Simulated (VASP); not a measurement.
# HfAl31O48 (a cell with a defect) in VASP: single point with HSE06

Aim: the single point of HfAl31O48 (a cell with a defect) with HSE06.

All numbers are computed with VASP 6.6.1; they aren't measurements. Logs are shortened: lines on timing, memory, paths and dates and some standing lists are left out, and cuts for length are marked.

## (1) The cell of the first run

The cell holds a defect, 80 atoms: a = 10.278 Å, b = 10.278 Å, c = 10.278 Å, α = 55.34°, β = 55.34°, γ = 55.34°.

## (2) Single point, HSE06

The input, POSCAR:

```
HfAl31O48
1.0
    4.7733053271      2.7558691155      8.6752450701
   -4.7733053271      2.7558691155      8.6752450701
    0.0000000000     -5.5117382311      8.6752450701
Al Hf O
31 1 48
Direct
    0.3218241013      0.3210110979      0.3220489907
    0.0742975796      0.0734845763      0.0745224691
    0.1763336531      0.1755206497      0.1765585425
    0.3235954579      0.3196599982      0.8339810399
    0.4261109226      0.4267857000      0.9266665951
    0.0749397686      0.0728090857      0.5754157586
    0.1752539812      0.1731923203      0.6781707059
    0.3204730016      0.8329431471      0.3238203473
    0.4275987034      0.9256287023      0.4263358120
    0.0736220890      0.5743778658      0.0751646580
    0.1740053237      0.6771328132      0.1754788707
    0.3237825732      0.8227953547      0.8249584458
    0.4245770532      0.9269692944      0.9267746580
    0.0614988007      0.5776481505      0.5803748822
    0.1728353519      0.6767732460      0.6812012355
    0.8337561505      0.3227824546      0.3206978910
    0.9264417057      0.4252979193      0.4278235928
    0.5751908692      0.0741267653      0.0738469785
    0.6779458165      0.1744409779      0.1742302131
    0.8247335564      0.3229695699      0.8238332475
    0.9265497686      0.4237640498      0.9280071872
    0.5801499928      0.0606857973      0.5786860433
    0.6809763461      0.1720223486      0.6778111388
    0.8236083581      0.8239205530      0.3240074627
    0.9277822978      0.9257367652      0.4248019426
    0.5784611539      0.5793369894      0.0617236901
    0.6775862494      0.6801633427      0.1730602414
    0.8242576991      0.8234446957      0.8244825885
    0.9264322242      0.9256192208      0.9266571136
    0.5742614567      0.5734484533      0.5744863461
    0.6751383701      0.6743253667      0.6753632595
    0.4305745799      0.4297615766      0.4307994694
    0.2222569514      0.0283398225      0.3755524937
    0.4728103624      0.1249238152      0.2774592035
    0.0291528259      0.3745146010      0.2224818408
    0.3753276043      0.2214439481      0.0293777153
    0.1257368185      0.2764213107      0.4730352518
    0.2772343141      0.4719973590      0.1259617080
    0.2225057370      0.0275795607      0.8756111749
    0.4727839265      0.1256099521      0.7758188045
    0.0285110963      0.3736093745      0.7226155101
    0.3787802985      0.2118864340      0.5293864478
    0.1241274633      0.2774276288      0.9749308028
    0.2636180862      0.4713327804      0.6445889350
    0.2126994374      0.5283485550      0.3790051879
    0.4721457837      0.6435510423      0.2638429756
    0.0283925641      0.8745732822      0.2227306265
    0.3744223778      0.7215776173      0.0287359857
    0.1264229555      0.7747809117      0.4730088159
    0.2782406322      0.9738929101      0.1243523527
    0.2220193853      0.5278886138      0.8781146708
    0.4720748032      0.6239282479      0.7781892006
    0.0277050492      0.8749319601      0.7228604075
    0.3747912245      0.7188603140      0.5281170609
    0.1247614241      0.7779425774      0.9729810541
    0.2781810972      0.9693963406      0.6259966240
    0.7223906207      0.0276980929      0.3746472672
    0.9747059134      0.1233144599      0.2784655216
    0.5291615584      0.3779672952      0.2129243268
    0.8753862855      0.2216927337      0.0286174535
    0.6443640456      0.2628050828      0.4723706732
    0.7755939150      0.4719709232      0.1266478449
    0.7226355180      0.0268920459      0.8759698529
    0.9727561646      0.1239484208      0.7789804702
    0.5278921715      0.3739782212      0.7198982068
    0.8778897814      0.2212063820      0.5289265065
    0.6257717346      0.2773680939      0.9704342334
    0.7779643112      0.4712617998      0.6249661407
    0.7196733173      0.5270791681      0.3750161139
    0.9702093439      0.6249587312      0.2784059867
    0.5287016171      0.8770767780      0.2222442748
    0.8757449635      0.7218225147      0.0279299386
    0.6247412513      0.7771513078      0.4722996926
    0.7787555808      0.9719431613      0.1249863136
    0.7242580626      0.5271741630      0.8717797828
    0.9678073117      0.6254775963      0.7807440928
    0.5279871664      0.8707418900      0.7244829520
    0.8715548934      0.7234450593      0.5282120558
    0.6262905997      0.7797062000      0.9680322011
    0.7805192034      0.9669943083      0.6265154891
```

The input, INCAR.step1:

```
ALGO = Normal ; EDIFF = 1E-5
ENCUT = 520 ; GGA = PE
ISIF = 2 ; ISMEAR = 0
LASPH = True ; LCHARG = False
LREAL = Auto ; LUSENCCL = False
LWAVE = True ; NBANDS = 242
NELECT = 390.0 ; NELM = 80
PREC = Accurate ; SIGMA = 0.01
```

The input, INCAR.step2:

```
ALGO = Normal ; EDIFF = 1E-6
ENCUT = 520 ; GGA = PE
HFSCREEN = 0.2079 ; ISIF = 2
ISMEAR = 0 ; ISTART = 1
LASPH = True ; LCHARG = False
LHFCALC = True ; LREAL = Auto
LUSENCCL = False ; LWAVE = False
NBANDS = 242 ; NELECT = 390.0
NELM = 80 ; PREC = Accurate
PRECFOCK = Fast ; SIGMA = 0.01
```

The input, KPOINTS:

```
Automatic mesh
0
Gamma
  1 1 1
  0.25 0.25 0.25
```

Potentials or basis: VASP PAW PBE potentials, release 64 (Al, Hf_pv, O).

The run is started by

```console
cat potpaw_PBE.64/Al/POTCAR potpaw_PBE.64/Hf_pv/POTCAR potpaw_PBE.64/O/POTCAR > POTCAR
cp INCAR.step1 INCAR
mpirun -np 1 vasp_std > vasp.out
cp INCAR.step2 INCAR
mpirun -np 1 vasp_std > vasp.out
```

OUTCAR:

```text
EDIFF = 1E-6
   ENCUT = 520
   GGA = PE
   HFSCREEN = 0.2079
   ISIF = 2
   ISMEAR = 0
   ISTART = 1
   LASPH = True
   LHFCALC = True
   LREAL = Auto
   NELECT = 390.0
   NELM = 80
   PREC = Accurate
   PRECFOCK = Fast

 ion  position               nearest neighbor table
   1  0.322  0.321  0.322-  34 1.83  38 1.83  37 1.83  45 2.02  42 2.02  59 2.02  19 2.83   7 2.83
                            11 2.83  32 2.83  17 3.19   9 3.19   5 3.19
   2  0.074  0.073  0.075-  47 1.86  60 1.86  39 1.86  58 1.97  43 1.97  50 1.97   3 2.66  21 2.78
                            25 2.78  13 2.78  11 3.22  19 3.22   7 3.22
   3  0.176  0.176  0.177-  33 1.86  36 1.86  35 1.86  50 1.96  58 1.96  43 1.96   2 2.66   8 2.73
                             4 2.73  16 2.73  10 3.24   6 3.24  18 3.24
   4  0.324  0.320  0.834-  43 1.85  44 1.85  40 1.88  36 1.91  65 1.97  51 1.97   5 2.62   3 2.73
                            15 2.84  23 2.85  13 3.20  21 3.23  32 3.25
   5  0.426  0.427  0.927-  52 1.85  67 1.86  38 1.86  51 1.96  36 1.98  65 2.01   4 2.62  30 2.80
                            10 2.80  18 2.80   1 3.19  12 3.21  20 3.23
   6  0.075  0.073  0.575-  66 1.85  53 1.86  33 1.86  56 1.96  37 1.97  64 1.97   7 2.63  29 2.79
                            17 2.80   9 2.80  23 3.20  15 3.21   3 3.24
   7  0.175  0.173  0.678-  39 1.85  41 1.87  42 1.87  64 1.95  37 1.97  56 1.98   6 2.63  12 2.79
                            20 2.79   1 2.83   2 3.22  14 3.27  22 3.28  32 3.60
   8  0.320  0.833  0.324-  50 1.85  46 1.85  49 1.88  33 1.91  54 1.97  71 1.97   9 2.62   3 2.73
                            27 2.84  15 2.85  25 3.20  13 3.23  32 3.25
   9  0.428  0.926  0.426-  73 1.85  56 1.86  34 1.86  71 1.96  33 1.98  54 2.01   8 2.62  30 2.80
[... 31 lines left out ...]
  25  0.928  0.926  0.425-  58 1.85  80 1.86  49 1.87  47 1.96  57 1.98  78 1.99  24 2.66  22 2.76
                            14 2.77   2 2.78   8 3.20  16 3.23  28 3.24
  26  0.578  0.579  0.062-  75 1.81  48 1.85  59 1.90  79 1.94  62 1.98  46 2.03  27 2.70  13 2.76
                            21 2.77  32 2.92  31 3.15  11 3.27  19 3.28
  27  0.678  0.680  0.173-  72 1.83  71 1.86  69 1.87  46 1.93  79 1.99  62 2.00  26 2.70  28 2.77
                             8 2.84  16 2.85  18 3.20  10 3.21  30 3.25  32 3.48
  28  0.824  0.823  0.824-  76 1.84  79 1.84  80 1.84  53 1.97  72 1.97  63 1.97  29 2.66  15 2.77
                            23 2.77  27 2.77  21 3.24  13 3.24  25 3.24
  29  0.926  0.926  0.927-  55 1.86  64 1.86  74 1.86  72 1.97  53 1.97  63 1.97  28 2.66  10 2.79
                             6 2.79  18 2.79  12 3.22  20 3.22  24 3.22
  30  0.574  0.573  0.574-  65 1.87  69 1.87  54 1.87  73 1.97  68 1.97  52 1.97  31 2.63  17 2.80
                             9 2.80   5 2.80  23 3.25  27 3.25  15 3.25
  31  0.675  0.674  0.675-  77 1.85  75 1.85  78 1.85  52 1.96  68 1.96  73 1.96  30 2.63  20 2.80
                            24 2.80  12 2.80  14 3.15  22 3.15  26 3.15
  32  0.431  0.430  0.431-  44 1.98  61 1.98  46 1.98  45 2.12  59 2.12  42 2.12   1 2.83  14 2.92
                            22 2.92  26 2.92   8 3.25   4 3.25  16 3.25  15 3.48  27 3.48  23 3.48
  33  0.222  0.028  0.376-   3 1.86   6 1.86   8 1.91   9 1.98
  34  0.473  0.125  0.277-   1 1.83   9 1.86  18 1.97  19 1.97
  35  0.029  0.375  0.222-   3 1.86  10 1.86  16 1.91  17 1.98
  36  0.375  0.221  0.029-   3 1.86  18 1.86   4 1.91   5 1.98
  37  0.126  0.276  0.473-   1 1.83  17 1.86   6 1.97   7 1.97
  38  0.277  0.472  0.126-   1 1.83   5 1.86  10 1.97  11 1.97
[... 40 lines left out ...]
  79  0.626  0.780  0.968-  28 1.84  13 1.86  26 1.94  27 1.99
  80  0.781  0.967  0.627-  28 1.84  25 1.86  22 1.94  23 1.99

  LATTYP: Found a trigonal (rhomboedric) cell.
 ALAT       =    10.2780900635
 COS(alpha) =     0.5686363076

  Lattice vectors:

 A1 = (   4.7733053271,   2.7558691155,   8.6752450701)
 A2 = (  -4.7733053271,   2.7558691155,   8.6752450701)
 A3 = (   0.0000000000,  -5.5117382311,   8.6752450701)

Analysis of symmetry for initial positions (statically):
=====================================================================
 Subroutine PRICEL returns:
 Original cell was already a primitive cell.

[... 248 lines left out ...]
   ICHARG =      0    charge: 1-file 2-atom 10-const
   ISPIN  =      1    spin polarized calculation?
   LNONCOLLINEAR =      F non collinear calculations
   LSORBIT =      F    spin-orbit coupling
   LASPH  =      T    aspherical Exc in radial PAW
   ENCUT  =  520.0 eV  38.22 Ry    6.18 a.u.  19.11 19.11 19.11*2*pi/ulx,y,z
   NELM   =     80;   NELMIN=  2; NELMDL=  0     # of ELM steps
   EDIFF  = 0.1E-05   stopping-criterion for ELM
   LREAL  =      T    real-space projection
   EDIFFG = 0.1E-04   stopping-criterion for IOM
   NSW    =      0    number of steps for IOM
   IBRION =     -1    ionic relax: 0-MD 1-quasi-New 2-CG
   NFREE  =      0    steps in history (QN), initial steepest desc. (CG)
   ISIF   =      2    stress and relaxation
   ISYM   =      3    0-nonsym 1-usesym 2-fastsym
   POTIM  = 0.5000    time-step for ionic-motion
   TEBEG  =    0.0;   TEEND  =   0.0 temperature during run
   PSTRESS=    0.0 pullay stress
   NELECT =     390.0000    total number of electrons
   NUPDOWN=      -1.0000    fix difference up-down
   EMIN   =  10.00;   EMAX   =-10.00  energy-range for DOS
   EFERMI =   0.00;   METHOD = LEGACY
   ISMEAR =     0;   SIGMA  =   0.01  broadening in eV -4-tet -1-fermi 0-gaus
   EFERMI_NEDOS =   21; number of points for ismear=-14 and -15
   IALGO  =     38    algorithm
   IMIX   =      1    mixing-type and parameters
     AMIX     =   0.40;   BMIX     =  1.00
     AMIX_MAG =   1.60;   BMIX_MAG =  1.00
  volume/ion in A,a.u.               =       8.56        57.76
  Fermi-wavevector in a.u.,A,eV,Ry     =   1.357040  2.564434 25.055925  1.841559
  Thomas-Fermi vector in A             =   2.483992
   LORBIT       =      0    0 simple, 1 ext, 2 COOP (PROOUT), +10 PAW based schemes
   GGA     = PE    functional components
   LHFCALC =     T    Hartree Fock is set to
   PRECFOCK=fast      Normal, Fast or Accurate (Low or Medium for compatibility)
   ENCUT4O =  -1.0   cutoff for four orbital integrals eV
   NKREDX  =     1    reduce k-point grid by
   NKREDY  =     1    reduce k-point grid by
   NKREDZ  =     1    reduce k-point grid by
   AEXX    =    0.2500 exact exchange contribution
   HFSCREEN=    0.2079 screening length (either q_TF or 0.3 A-1)
   HFSCREENC=   0.2079 screening length for correlation (either q_TF or 0.3 A-1)
   ENCUTFOCK=  -1.0 apply spherical cutoff to Coloumb kernel
   IVDW    =     0    specifies the selected vdW correction
   LEPSILON=     F    determine dielectric tensor
   LRPA    =     F    only Hartree local field effects (RPA)
 non-spin polarized calculation
 Gauss-broadening in eV      SIGMA  =   0.01
  energy-cutoff  :      520.00
  volume of cell :      684.72
 maximum number of plane-waves:     18422
 NGX is ok and might be reduce to    80
  NGX = 40; NGY = 40; NGZ = 40

 number of electron     390.0000033 magnetization

 Free energy of the ion-electron system (eV)
  ---------------------------------------------------
  ext. energy  EPLUGINS =         0.00000000
  ---------------------------------------------------
  free energy    TOTEN  =      -738.04412120 eV

  energy without entropy =     -738.04412120  energy(sigma->0) =     -738.04412120

 E-fermi :   4.8839     XC(G=0):  -9.5830

 val. band max:        4.7234174497   @ k =   0.2500   0.2500   0.2500
 cond. band min:      12.3595341159   @ k =   0.2500   0.2500   0.2500
 fundamental gap:      7.6361166662
 Fermi energy:         4.8838778966

 k-point     1 :       0.2500    0.2500    0.2500
  band No.  band energies     occupation
      1     -25.7903      2.00000
      2     -25.7903      2.00000
      3     -25.7017      2.00000
      4     -15.9946      2.00000
      5     -15.4390      2.00000
      6     -14.9899      2.00000
[... 199 lines left out ...]
    206      16.0767      0.00000
    207      16.1057      0.00000
 [bands above 207 left out]

------------------------ aborting loop because EDIFF is reached ----------------------------------------

  FORCE on cell =-STRESS in cart. coord.  units (eV):
  Direction    XX          YY          ZZ          XY          YZ          ZX
  --------------------------------------------------------------------------------------
  -------------------------------------------------------------------------------------
  Total       -8.5393734     -8.5393734     -9.2626772      0.0000008      0.0000000      0.0000000
  in kB      -19.9813939    -19.9813939    -21.6738621      0.0000019      0.0000000      0.0000000
  external PRESSURE =     -20.5455499 kB  Pullay stress =       0.0000000 kB

 VOLUME and BASIS-vectors are now :
 -----------------------------------------------------------------------------
  energy-cutoff  :      520.00
  volume of cell :      684.72
      direct lattice vectors                 reciprocal lattice vectors
     4.773305327  2.755869115  8.675245070     0.104749218  0.060476989  0.038423506
    -4.773305327  2.755869115  8.675245070    -0.104749218  0.060476989  0.038423506
     0.000000000 -5.511738231  8.675245070     0.000000000 -0.120953978  0.038423506

 POSITION                                       TOTAL-FORCE (eV/Angst)
 -----------------------------------------------------------------------------------
      0.00388     -0.00348      8.37061        -0.000000     -0.000000      0.008330
      0.00388     -0.00348      1.92855        -0.000000      0.000000     -0.021749
      0.00388     -0.00348      4.58411        -0.000000     -0.000000      0.020374
      0.01879     -2.82396     12.81539         0.006230      0.005883     -0.020820
     -0.00322     -2.75707     15.43815         0.001325     -0.001035      0.021776
      0.01017     -2.76436      6.27363         0.003543     -0.001991     -0.019427
[... 72 lines left out ...]
     -0.73230     -1.46080     20.59528         0.004576     -0.012538      0.001243
     -0.89010      1.36273     20.59528        -0.013146      0.002306      0.001243
 -----------------------------------------------------------------------------------
    total drift:                                0.000038     -0.000111     -0.012183

  FREE ENERGIE OF THE ION-ELECTRON SYSTEM (eV)
  ---------------------------------------------------
  free  energy   TOTEN  =      -738.0441211973 eV

  energy  without entropy=     -738.0441211973  energy(sigma->0) =     -738.04412120
```

It took 10 min on 1 × NVIDIA H100 80GB with 1 thread of Intel Xeon Platinum 8481C at 2.70GHz (Sapphire Rapids), shared host; peak memory 1.7 GiB.

Results:

| Property | Result |
| --- | --- |
| Free energy | -738.0441 eV |
| Largest force | 0.243 eV/Å |

Forces in eV/Å, atoms in the order of the input:
```
Al   0.000  0.000  0.008
Al   0.000  0.000 -0.022
Al   0.000  0.000  0.020
Al   0.006  0.006 -0.021
Al   0.001 -0.001  0.022
Al   0.004 -0.002 -0.019
Al  -0.008 -0.002  0.021
Al   0.002 -0.008 -0.021
Al  -0.002 -0.001  0.022
Al  -0.003 -0.002 -0.019
Al   0.003  0.008  0.021
Al   0.002 -0.001 -0.018
Al   0.004 -0.004  0.016
Al   0.024  0.008 -0.012
Al   0.002  0.000  0.016
Al  -0.008  0.002 -0.021
Al   0.000  0.002  0.022
Al   0.000  0.004 -0.019
Al   0.005 -0.006  0.021
Al   0.000  0.003 -0.018
Al   0.002  0.006  0.016
Al  -0.019  0.017 -0.012
Al  -0.001  0.002  0.016
Al  -0.002 -0.001 -0.018
Al  -0.006 -0.002  0.016
Al  -0.006 -0.025 -0.012
Al  -0.001 -0.002  0.016
Al   0.000  0.000 -0.020
Al   0.000  0.000  0.022
Al   0.000  0.000 -0.025
Al   0.000  0.000  0.016
Hf   0.000  0.000 -0.157
O    0.005 -0.003  0.003
O    0.006 -0.002  0.004
O   -0.005 -0.003  0.003
O    0.000  0.006  0.003
O   -0.005 -0.004  0.004
O   -0.001  0.006  0.004
O    0.007  0.001  0.000
O    0.007  0.008  0.005
O   -0.005 -0.011 -0.004
O   -0.066  0.126  0.141
O    0.003 -0.010 -0.004
O    0.106  0.198 -0.092
O    0.142 -0.006  0.141
O    0.118 -0.191 -0.092
O   -0.003 -0.006  0.000
O   -0.007  0.010 -0.004
O    0.004 -0.010  0.005
O   -0.010  0.002 -0.004
O    0.014  0.000 -0.004
O    0.004  0.008 -0.001
O   -0.008 -0.009  0.002
O   -0.003  0.007 -0.002
O    0.004 -0.008 -0.001
O   -0.005  0.002  0.000
O    0.012  0.001 -0.004
O    0.007  0.008 -0.004
O   -0.077 -0.120  0.141
O   -0.004  0.006  0.000
O   -0.225 -0.007 -0.092
O   -0.011  0.002  0.005
O    0.012 -0.002  0.002
O    0.005  0.007 -0.001
O   -0.004 -0.006 -0.002
O   -0.007  0.012 -0.004
O    0.001 -0.006  0.000
O   -0.008 -0.001 -0.001
O    0.007 -0.001 -0.002
O    0.004  0.003  0.000
O   -0.007 -0.012 -0.004
O   -0.004  0.012  0.002
O    0.005 -0.007 -0.001
O   -0.009  0.001 -0.001
O    0.012  0.001 -0.001
O    0.009  0.010  0.001
O   -0.005 -0.011 -0.001
O   -0.007  0.010 -0.001
O    0.005 -0.013  0.001
O   -0.013  0.002  0.001
```

Caveat: the k points lie up to 0.80 Å⁻¹ apart; the cell carries a net charge on a neutralising background, which shifts energy and pressure; the cell is charged against a uniform background, so pressure and absolute levels hang on convention; the PAW data sets were made with another functional, which shifts forces and pressure a little; spin-orbit coupling is left out, which moves the levels of the heavy elements.
